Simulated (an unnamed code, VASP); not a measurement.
# KTaO3 in two plane-wave programs, part 2 of 2

Wanted: the spread between two codes on one cell, functional and k mesh. The cell is taken from a series of VASP runs on this material, whose earlier steps may have relaxed, scaled or displaced it; both programs get it as it stands.

VASP 6.6.1 and the unnamed code.

So far: Starting point; VASP: relaxation of cell and atoms, PBEsol; the unnamed code: relaxation of cell and atoms, PBEsol.

## Step 4: Differences

Known differences besides the potentials themselves: both relaxations stop at a tolerance, which leaves soft axes loose, and VASP keeps its plane-wave basis; the data sets hold 40 valence electrons in the unnamed code (default PAW (the set named soft_2) files) and 38 in VASP; the cutoff is 420 eV in the unnamed code and 520 eV in VASP; the unnamed code makes its cores anew for this functional, VASP keeps those of its PBE data sets; VASP leaves aspherical gradient terms in its spheres out (LASPH is not set), the unnamed code keeps them; the unnamed code adds a Pulay correction to the stress that steers its cell, VASP none. Total energies have different zeros and are not compared.

Compared:

| quantity | unnamed code | VASP | difference |
| --- | --- | --- | --- |
| volume (Å³) | 63.30 | 63.53 | -0.36 % |
| edge a after relaxation, in the typed setting (Å) | 3.985 | 3.990 | -0.12 % |

The walks stopped with -0.01 GPa left in the unnamed code and 0.00 GPa in VASP; each walk ends within a tolerance, so the volume difference is uncertain by about these residues over the bulk modulus, most in soft cells.

## Step 5: unnamed code: relaxation of cell and atoms, PBE

The relaxed volume is the usual yardstick between codes: its relative difference is about their pressure difference at one cell divided by the bulk modulus. The cell compared in this pair holds 65.37 Å³, against 63.44 Å³ for the pair before.

The cell is taken from a series of VASP runs on this material, whose earlier steps may have relaxed, scaled or displaced it; both programs get it as it stands.

Input file input.yaml:

```yaml
crystal:
  lattice:
    - [4.0282379468, 0.0, 0.0]
    - [0.0, 4.0282379468, 0.0]
    - [0.0, 0.0, 4.0282379468]
  atoms:
    - { symbol: Ta, position: [0.0, 0.0, 0.0] }
    - { symbol: K, position: [0.5, 0.5, 0.5] }
    - { symbol: O, position: [0.0, 0.0, 0.5] }
    - { symbol: O, position: [0.0, 0.5, 0.0] }
    - { symbol: O, position: [0.5, 0.0, 0.0] }
hamiltonian:
  xc: pbe
  pseudopotentials: { kind: paw }
kpoints:
  mp_grid: { grid: [6, 6, 6] }
scf:
  occupations: { method: gaussian, width: 0.03 }
relax:
  f_tol: 0.01
  max_steps: 60
  cell: { stress_tol: 0.05 }
output:
  forces: true
  stress: true
  write_density: true
  write_potential: true
  elf: true
  volumetric_format: npy
```

Started as:

```console
dft run input.yaml --threads 4 --pin off --max-ram 9216MiB --backend cpu --events-out ev --progress --plain --runs-dir out
```

Numbers of over 12 decimals in the logs are rounded to 6 here.

Output:

```text
[...]
Crystal: 5 atoms, lattice volume = 65.365 Å³
Basis set: ecut = 420 eV, 1309 PW (Γ), exchange–correlation on 54×54×54 points (8 copies of the dense FFT grid, shifted against one another)
Bands: 25, of which v1, the nominal top of the filled ones, is band 20 counted from 1 (19 counted from 0)
Symmetry: 48 space group operations
[...]
k-points: 20 of 216
[...]
--- Relaxed structure (3 steps of the walk, 3 accepted, 1 SCFs on fresh bases) ---
[...]
cell:  # Å, volume = 65.1845 Å³
    - [4.024526, 0, 0]
    - [0, 4.024526, 0]
    - [0, 0, 4.024526]
  atoms:
    - { symbol: Ta, position: [0, 0, 0] }
    - { symbol: K, position: [0.500000, 0.500000, 0.500000] }
    - { symbol: O, position: [0, 0, 0.500000] }
    - { symbol: O, position: [0, 0.500000, 0] }
    - { symbol: O, position: [0.500000, 0, 0] }
[key lines of the parts left out:]
SCF converged after 6 iterations
Free energy (F): -13178.228596 eV
Fermi energy:    9.500000 eV
P = ⅓ Tr σ = -0.0166 GPa (-0.166 kbar)
```

The job ended after 2.4 s (4 threads of Arm Neoverse V1, shared host; peak memory 0.37 GiB; 8.3 s of CPU time).

## Step 6: VASP: relaxation of cell and atoms, PBE

The same cell, functional, mesh and smearing now go to VASP, with its own data sets and cutoff.

Input file INCAR:

```
SYSTEM = KTaO3
PREC = Accurate
ENCUT = 520
EDIFF = 1E-07
NELM = 100
ISMEAR = 0
SIGMA = 0.03
LREAL = .FALSE.
ALGO = Normal
GGA = PE
NBANDS = 25
LORBIT = 11
LWAVE = .FALSE.
LCHARG = .FALSE.
KPAR = 4
IBRION = 2
NSW = 50
ISIF = 3
EDIFFG = -0.002
```

Input file POSCAR:

```
KTaO3
1.0
    4.0282379468      0.0000000000      0.0000000000
    0.0000000000      4.0282379468      0.0000000000
    0.0000000000      0.0000000000      4.0282379468
Ta K O
1 1 3
Direct
    0.0000000000      0.0000000000      0.0000000000
    0.5000000000      0.5000000000      0.5000000000
    0.0000000000      0.0000000000      0.5000000000
    0.0000000000      0.5000000000      0.0000000000
    0.5000000000      0.0000000000      0.0000000000
```

Input file KPOINTS:

```
Automatic mesh
0
Gamma
6 6 6
0 0 0
```

PAW data sets: Ta_pv, K_sv and O (PBE family, release 64).

Started as:

```console
mpirun -np 4 vasp_std
```

Output:

```text
[banner, memory and clock lines left out]
running    4 mpi-ranks, on    1 nodes
[...]
LDA part: xc-table for (Slater+PW92), standard interpolation
 POSCAR, INCAR and KPOINTS ok, starting setup
[...]
entering main loop
       N       E                     dE             d eps       ncg     rms          rms(c)
DAV:   1     0.326945328742E+03    0.32695E+03   -0.20980E+04  1000   0.152E+03
DAV:   2    -0.306582273967E+02   -0.35760E+03   -0.34950E+03  1176   0.426E+02
DAV:   3    -0.491482754679E+02   -0.18490E+02   -0.18425E+02  1470   0.957E+01
DAV:   4    -0.497479829065E+02   -0.59971E+00   -0.59913E+00  1613   0.111E+01
[...]
DAV:  13    -0.410666543924E+02    0.14654E-05   -0.12026E-05  1382   0.293E-02    0.456E-03
DAV:  14    -0.410666545266E+02   -0.13415E-06   -0.13976E-06  1315   0.835E-03    0.366E-03
DAV:  15    -0.410666544747E+02    0.51892E-07   -0.10184E-07   991   0.265E-03
   1 F= -.41066654E+02 E0= -.41066654E+02  d E =-.410667E+02
[...]
DAV:   6    -0.410666534561E+02    0.29675E-06   -0.10500E-07   944   0.179E-03    0.517E-04
DAV:   7    -0.410666533598E+02    0.96255E-07   -0.10572E-08   541   0.601E-04
   2 F= -.41066653E+02 E0= -.41066653E+02  d E =0.111482E-05
 trial-energy change:    0.000001  1 .order    0.000001   -0.000006    0.000007
 step:   0.4016(harm=  0.4526)  dis= 0.00000  next Energy=   -41.066656 (dE=-0.119E-05)
[...]
N       E                     dE             d eps       ncg     rms          rms(c)
DAV:   1    -0.410666684795E+02   -0.15023E-04   -0.37976E-04  1170   0.175E-01    0.328E-02
DAV:   2    -0.410666573093E+02    0.11170E-04   -0.36984E-05  1139   0.423E-02    0.150E-02
DAV:   3    -0.410666550350E+02    0.22743E-05   -0.37771E-06  1333   0.179E-02    0.542E-03
DAV:   4    -0.410666550025E+02    0.32491E-07   -0.15525E-06  1425   0.746E-03    0.310E-03
DAV:   5    -0.410666554026E+02   -0.40007E-06   -0.56554E-08   758   0.171E-03    0.814E-04
DAV:   6    -0.410666555714E+02   -0.16880E-06   -0.33319E-08   539   0.114E-03    0.289E-04
DAV:   7    -0.410666556342E+02   -0.62815E-07   -0.16666E-08   529   0.624E-04
   3 F= -.41066656E+02 E0= -.41066656E+02  d E =-.115954E-05
[...]
reached required accuracy - stopping structural energy minimisation
```

Parts of OUTCAR (step 6):

```text
  Total        0.0017720      0.0017720      0.0017720      0.0000000      0.0000000     -0.0000000
  in kB        0.0434259      0.0434259      0.0434259      0.0000000      0.0000000     -0.0000000
  external PRESSURE =       0.0434259 kB  Pullay stress =       0.0000000 kB

 POSITION                                       TOTAL-FORCE (eV/Angst)
 -----------------------------------------------------------------------------------
      0.00000      0.00000      0.00000         0.000000      0.000000      0.000000
      2.01423      2.01423      2.01423        -0.000000      0.000000      0.000000
      0.00000      0.00000      2.01423         0.000000      0.000000      0.000000
      0.00000      2.01423     -0.00000         0.000000      0.000000      0.000000
      2.01423      0.00000      0.00000         0.000000      0.000000      0.000000
 -----------------------------------------------------------------------------------
    total drift:                                0.000000     -0.000000      0.000000

  FREE ENERGIE OF THE ION-ELECTRON SYSTEM (eV)
  ---------------------------------------------------
  free  energy   TOTEN  =       -41.0666556342 eV

  energy  without entropy=      -41.0666556342  energy(sigma->0) =      -41.06665563

[... 2 parts as in an earlier step ...]

[... 2 further parts left out ...]
[key lines of the parts left out:]
E-fermi :   1.8268
```

## Step 7: Comparison

Compared:

| quantity | unnamed code | VASP | difference |
| --- | --- | --- | --- |
| volume (Å³) | 65.18 | 65.38 | -0.29 % |
| edge a after relaxation, in the typed setting (Å) | 4.024 | 4.029 | -0.10 % |

The walks stopped with -0.02 GPa left in the unnamed code and 0.00 GPa in VASP; each walk ends within a tolerance, so the volume difference is uncertain by about these residues over the bulk modulus, most in soft cells.

## Step 8: Results

| Property | Result |
| --- | --- |
| difference in volume (relaxation of cell and atoms, PBEsol) | -0.36 % |
| difference in volume (relaxation of cell and atoms, PBE) | -0.29 % |

The difference in volume is -0.36 % (relaxation of cell and atoms, PBEsol), within the 1.2 % picked in this series as the mark of a large difference, as far as the stopping tolerances let one tell. Such differences can come from data sets, numerical settings and the points named under the comparisons, not from the functional's error against experiment.

[Lines on the potential files, build, host, timing and source positions are cut from VASP's logs without a mark.]

[Logs are printed without paths, hosts, clocks, repeated set-up lines and the standing remarks that a program may print on its own settings, such as how far it seeks lower states.]

[Hosts, paths, dates, database ids (printed as entryN), source tags and the programs' standing remarks are cut or masked in the printed files.]
